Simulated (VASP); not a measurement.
# CaHg (P1) in VASP: notebook

The runs below take CaHg through single point, with PBEsol.

Program: VASP 6.6.1. These are calculated values, not measurements. Logs are shortened: lines on timing, memory, paths and dates and some standing lists are left out, and cuts for length are marked.

### Step 1. The cell of the first run

The typed cell holds 2 atoms: a = 3.755 Å, b = 3.755 Å, c = 3.755 Å, α = 90.00°, β = 90.00°, γ = 90.00°.

### Step 2. Single point, PBEsol

Input file INCAR:

```
SYSTEM = CaHg
PREC = Accurate ; ENCUT = 520
EDIFF = 1E-6 ; ISMEAR = 1
SIGMA = 0.01 ; LREAL = .FALSE.
LASPH = .TRUE. ; NELM = 100
ALGO = Normal ; ISIF = 2
LWAVE = .FALSE. ; LCHARG = .FALSE.
GGA = PS ; NBANDS = 18
```

Input file KPOINTS:

```
regular mesh
0
G
  3 3 3
  0 0 0
```

Input file POSCAR:

```
CaHg
1.0
    3.7546550000      0.0000000000      0.0000000000
    0.0000000000      3.7546550000      0.0000000000
    0.0000000000      0.0000000000      3.7546550000
Ca Hg
1 1
Direct
   -0.0011804109      0.0027715794     -0.0064516715
    0.5002358447      0.4994462423      0.5012890351
```

Potentials or basis: VASP PAW PBE potentials, release 64 (Ca_sv, Hg).

On the command line:

```console
$ cat potpaw_PBE.64/Ca_sv/POTCAR potpaw_PBE.64/Hg/POTCAR > POTCAR
$ mpirun -np 1 vasp_std > vasp.out
```

OUTCAR:

```text
SYSTEM = CaHg
   PREC = Accurate
   ENCUT = 520
   EDIFF = 1E-6
   ISMEAR = 1
   LREAL = .FALSE.
   LASPH = .TRUE.
   NELM = 100
   ISIF = 2
   GGA = PS

 ion  position               nearest neighbor table
   1  0.999  0.003  0.994-   2 3.22   2 3.23   2 3.24   2 3.25   2 3.26   2 3.26   2 3.27   2 3.28

   2  0.500  0.499  0.501-   1 3.22   1 3.23   1 3.24   1 3.25   1 3.26   1 3.26   1 3.27   1 3.28

  LATTYP: Found a simple cubic cell.
 ALAT       =     3.7546550000

  Lattice vectors:

 A1 = (   3.7546550000,   0.0000000000,   0.0000000000)
 A2 = (   0.0000000000,   3.7546550000,   0.0000000000)
 A3 = (   0.0000000000,   0.0000000000,   3.7546550000)

Analysis of symmetry for initial positions (statically):
=====================================================================
 Subroutine PRICEL returns:
 Original cell was already a primitive cell.

 Routine SETGRP: Setting up the symmetry group for a
 simple cubic supercell.

 Subroutine GETGRP returns: Found  1 space group operations
 (whereof  1 operations were pure point group operations)
 out of a pool of 48 trial point group operations.

The static configuration has the point symmetry C_1 .

Analysis of symmetry for dynamics (positions and initial velocities):
=====================================================================
 Subroutine PRICEL returns:
 Original cell was already a primitive cell.

 Routine SETGRP: Setting up the symmetry group for a
 simple cubic supercell.

 Subroutine GETGRP returns: Found  1 space group operations
 (whereof  1 operations were pure point group operations)
 out of a pool of 48 trial point group operations.

The dynamic configuration has the point symmetry C_1 .

 Subroutine INISYM returns: Found  1 space group operations
 (whereof  1 operations are pure point group operations),
 and found     1 'primitive' translations

----------------------------------------------------------------------------------------

                                     Primitive cell

  volume of cell :      52.9310

  direct lattice vectors                    reciprocal lattice vectors
     3.754655000  0.000000000  0.000000000     0.266336055  0.000000000  0.000000000
     0.000000000  3.754655000  0.000000000     0.000000000  0.266336055  0.000000000
     0.000000000  0.000000000  3.754655000     0.000000000  0.000000000  0.266336055

  length of vectors
     3.754655000  3.754655000  3.754655000     0.266336055  0.266336055  0.266336055

  position of ions in fractional coordinates (direct lattice)
     0.998819589  0.002771579  0.993548328
     0.500235845  0.499446242  0.501289035

  ion indices of the primitive-cell ions
   primitive index   ion index
                 1           1
                 2           2

----------------------------------------------------------------------------------------

 KPOINTS: regular mesh

Automatic generation of k-mesh.
 Grid dimensions read from file:
 generate k-points for:    3    3    3

 Generating k-lattice:

  Cartesian coordinates                     Fractional coordinates (reciprocal lattice)
     0.088778685  0.000000000  0.000000000     0.333333333  0.000000000  0.000000000
     0.000000000  0.088778685  0.000000000     0.000000000  0.333333333  0.000000000
     0.000000000  0.000000000  0.088778685     0.000000000  0.000000000  0.333333333

  Length of vectors
     0.088778685  0.088778685  0.088778685

  Shift w.r.t. Gamma in fractional coordinates (k-lattice)
     0.000000000  0.000000000  0.000000000

 Subroutine IBZKPT returns following result:
 ===========================================

 Found     14 irreducible k-points:

 Following reciprocal coordinates:
            Coordinates               Weight
  0.000000  0.000000  0.000000      1.000000
  0.333333  0.000000  0.000000      2.000000
  0.000000  0.333333  0.000000      2.000000
  0.000000  0.000000  0.333333      2.000000
  0.333333  0.333333  0.000000      2.000000
  0.000000  0.333333  0.333333      2.000000
  0.333333  0.000000  0.333333      2.000000
 -0.333333  0.333333  0.000000      2.000000
 -0.333333  0.000000  0.333333      2.000000
  0.000000 -0.333333  0.333333      2.000000
  0.333333  0.333333  0.333333      2.000000
 -0.333333  0.333333  0.333333      2.000000
 -0.333333 -0.333333  0.333333      2.000000
  0.333333 -0.333333  0.333333      2.000000
   k-points           NKPTS =     14   k-points in BZ     NKDIM =     14   number of bands    NBANDS=     18
   number of dos      NEDOS =    301   number of ions     NIONS =      2
   total plane-waves  NPLWV =  21952
   dimension x,y,z NGX =    28 NGY =   28 NGZ =   28
   dimension x,y,z NGXF=    56 NGYF=   56 NGZF=   56
   ions per type =               1   1
   NGX,Y,Z   is equivalent  to a cutoff of  12.40, 12.40, 12.40 a.u.
   NGXF,Y,Z  is equivalent  to a cutoff of  24.80, 24.80, 24.80 a.u.
 SYSTEM =  CaHg
   PREC   = accura    normal or accurate (medium, high low for compatibility)
   ISTART =      0    job   : 0-new  1-cont  2-samecut
   ICHARG =      2    charge: 1-file 2-atom 10-const
   ISPIN  =      1    spin polarized calculation?
   LNONCOLLINEAR =      F non collinear calculations
   LSORBIT =      F    spin-orbit coupling
   LASPH  =      T    aspherical Exc in radial PAW
   ENCUT  =  520.0 eV  38.22 Ry    6.18 a.u.   6.98  6.98  6.98*2*pi/ulx,y,z
   NELM   =    100;   NELMIN=  2; NELMDL= -5     # of ELM steps
   EDIFF  = 0.1E-05   stopping-criterion for ELM
   LREAL  =      F    real-space projection
[... 7 lines left out ...]
   TEBEG  =    0.0;   TEEND  =   0.0 temperature during run
   PSTRESS=    0.0 pullay stress
   NELECT =      22.0000    total number of electrons
   NUPDOWN=      -1.0000    fix difference up-down
   EMIN   =  10.00;   EMAX   =-10.00  energy-range for DOS
   EFERMI =   0.00;   METHOD = LEGACY
   ISMEAR =     1;   SIGMA  =   0.01  broadening in eV -4-tet -1-fermi 0-gaus
   EFERMI_NEDOS =   21; number of points for ismear=-14 and -15
   IALGO  =     38    algorithm
   IMIX   =      4    mixing-type and parameters
     AMIX     =   0.40;   BMIX     =  1.00
     AMIX_MAG =   1.60;   BMIX_MAG =  1.00
  volume/ion in A,a.u.               =      26.47       178.60
  Fermi-wavevector in a.u.,A,eV,Ry     =   1.221741  2.308755 20.308739  1.492650
  Thomas-Fermi vector in A             =   2.356912
   LORBIT       =      0    0 simple, 1 ext, 2 COOP (PROOUT), +10 PAW based schemes
   GGA     = PS    functional components
   LHFCALC =     F    Hartree Fock is set to
   AEXX    =    0.0000 exact exchange contribution
   IVDW    =     0    specifies the selected vdW correction
   LEPSILON=     F    determine dielectric tensor
   LRPA    =     F    only Hartree local field effects (RPA)
 non-spin polarized calculation
 Methfessel and Paxton  Order N= 1 SIGMA  =   0.01
  energy-cutoff  :      520.00
  volume of cell :       52.93
 maximum number of plane-waves:      1436
   NGX = 13   NGY = 13   NGZ = 13

 number of electron      22.0000003 magnetization

 Free energy of the ion-electron system (eV)
  ---------------------------------------------------
  ext. energy  EPLUGINS =         0.00000000
  ---------------------------------------------------
  free energy    TOTEN  =        -3.27082095 eV

  energy without entropy =       -3.26898338  energy(sigma->0) =       -3.27020843

 E-fermi :   3.1947     XC(G=0):  -9.9189

 val. band max:        3.1947148269   @ k =  -0.3333  -0.3333   0.3333
 cond. band min:       3.1947372654   @ k =   0.3333   0.3333   0.3333
 fundamental gap:      0.0000224386
 Fermi energy:         3.1947235809

 k-point     1 :       0.0000    0.0000    0.0000
  band No.  band energies     occupation
      1     -37.7394      2.00000
      2     -18.8024      2.00000
      3     -18.8018      2.00000
      4     -18.8015      2.00000
      5      -4.3459      2.00000
      6      -4.3448      2.00000
[... 10 lines left out ...]
     17       7.7635      0.00000
     18       7.7651      0.00000

 k-point     2 :       0.3333    0.0000    0.0000
  band No.  band energies     occupation
      1     -37.7325      2.00000
      2     -18.9065      2.00000
      3     -18.7954      2.00000
      4     -18.7946      2.00000
      5      -4.2769      2.00000
      6      -4.1371      2.00000
[... 10 lines left out ...]
     17      11.0153      0.00000
     18      11.0199      0.00000

 k-point     3 :       0.0000    0.3333    0.0000
  band No.  band energies     occupation
      1     -37.7325      2.00000
      2     -18.9066      2.00000
      3     -18.7953      2.00000
      4     -18.7947      2.00000
      5      -4.2770      2.00000
      6      -4.1371      2.00000
[... 10 lines left out ...]
     17      11.0158      0.00000
     18      11.0196      0.00000

 k-point     4 :       0.0000    0.0000    0.3333
  band No.  band energies     occupation
      1     -37.7325      2.00000
      2     -18.9070      2.00000
      3     -18.7948      2.00000
      4     -18.7947      2.00000
      5      -4.2777      2.00000
      6      -4.1371      2.00000
[... 165 lines left out ...]
      4     -18.8786      2.00000
      5      -4.1741      2.00000
      6      -4.1052      2.00000
[... 10 lines left out ...]
     17       9.5786      0.00000
     18       9.5792      0.00000

 k-point    13 :      -0.3333   -0.3333    0.3333
  band No.  band energies     occupation
      1     -37.7196      2.00000
      2     -18.8807      2.00000
      3     -18.8793      2.00000
      4     -18.8785      2.00000
      5      -4.1738      2.00000
      6      -4.1057      2.00000
[... 10 lines left out ...]
     17       9.5785      0.00000
     18       9.5789      0.00000

 k-point    14 :       0.3333   -0.3333    0.3333
  band No.  band energies     occupation
      1     -37.7196      2.00000
      2     -18.8804      2.00000
      3     -18.8793      2.00000
      4     -18.8787      2.00000
      5      -4.1735      2.00000
      6      -4.1058      2.00000
[... 10 lines left out ...]
     17       9.5783      0.00000
     18       9.5787      0.00000

------------------------ aborting loop because EDIFF is reached ----------------------------------------

  FORCE on cell =-STRESS in cart. coord.  units (eV):
  Direction    XX          YY          ZZ          XY          YZ          ZX
  --------------------------------------------------------------------------------------
  -------------------------------------------------------------------------------------
  Total        0.1305071      0.1312687      0.1331885      0.0004393      0.0012901     -0.0006357
  in kB        3.9503405      3.9733951      4.0315049      0.0132982      0.0390518     -0.0192414
  external PRESSURE =       3.9850802 kB  Pullay stress =       0.0000000 kB

 VOLUME and BASIS-vectors are now :
 -----------------------------------------------------------------------------
  energy-cutoff  :      520.00
  volume of cell :       52.93
      direct lattice vectors                 reciprocal lattice vectors
     3.754655000  0.000000000  0.000000000     0.266336055  0.000000000  0.000000000
     0.000000000  3.754655000  0.000000000     0.000000000  0.266336055  0.000000000
     0.000000000  0.000000000  3.754655000     0.000000000  0.000000000  0.266336055

 POSITION                                       TOTAL-FORCE (eV/Angst)
 -----------------------------------------------------------------------------------
      3.75022      0.01041      3.73043         0.009437     -0.022196      0.051921
      1.87821      1.87525      1.88217        -0.009437      0.022196     -0.051921
 -----------------------------------------------------------------------------------
    total drift:                               -0.000031      0.000044     -0.000137

  FREE ENERGIE OF THE ION-ELECTRON SYSTEM (eV)
  ---------------------------------------------------
  free  energy   TOTEN  =        -3.2708209491 eV

  energy  without entropy=       -3.2689833840  energy(sigma->0) =       -3.27020843
```

Wall time 21 s (1 thread of Intel Xeon Platinum 8259CL at 2.50GHz (Skylake/Cascade Lake), shared host); peak memory 0.16 GiB.

What came out:

* Free energy: -3.2708 eV
* Pressure: 0.4 GPa
* Largest force: 0.057 eV/Å
* Band gap on the k mesh: zero (band 11 reaches 5.02 eV, above the bottom of band 12 at 3.19 eV)

Forces in eV/Å, atoms in the order of the input:
```
Ca   0.009 -0.022  0.052
Hg  -0.009  0.022 -0.052
```

Caveat: the k points lie up to 0.56 Å⁻¹ apart; the PAW data sets were made with another functional, which shifts forces and pressure a little; spin-orbit coupling is left out, which moves the levels of the heavy elements.

(Part 1 of 2 ends here.)
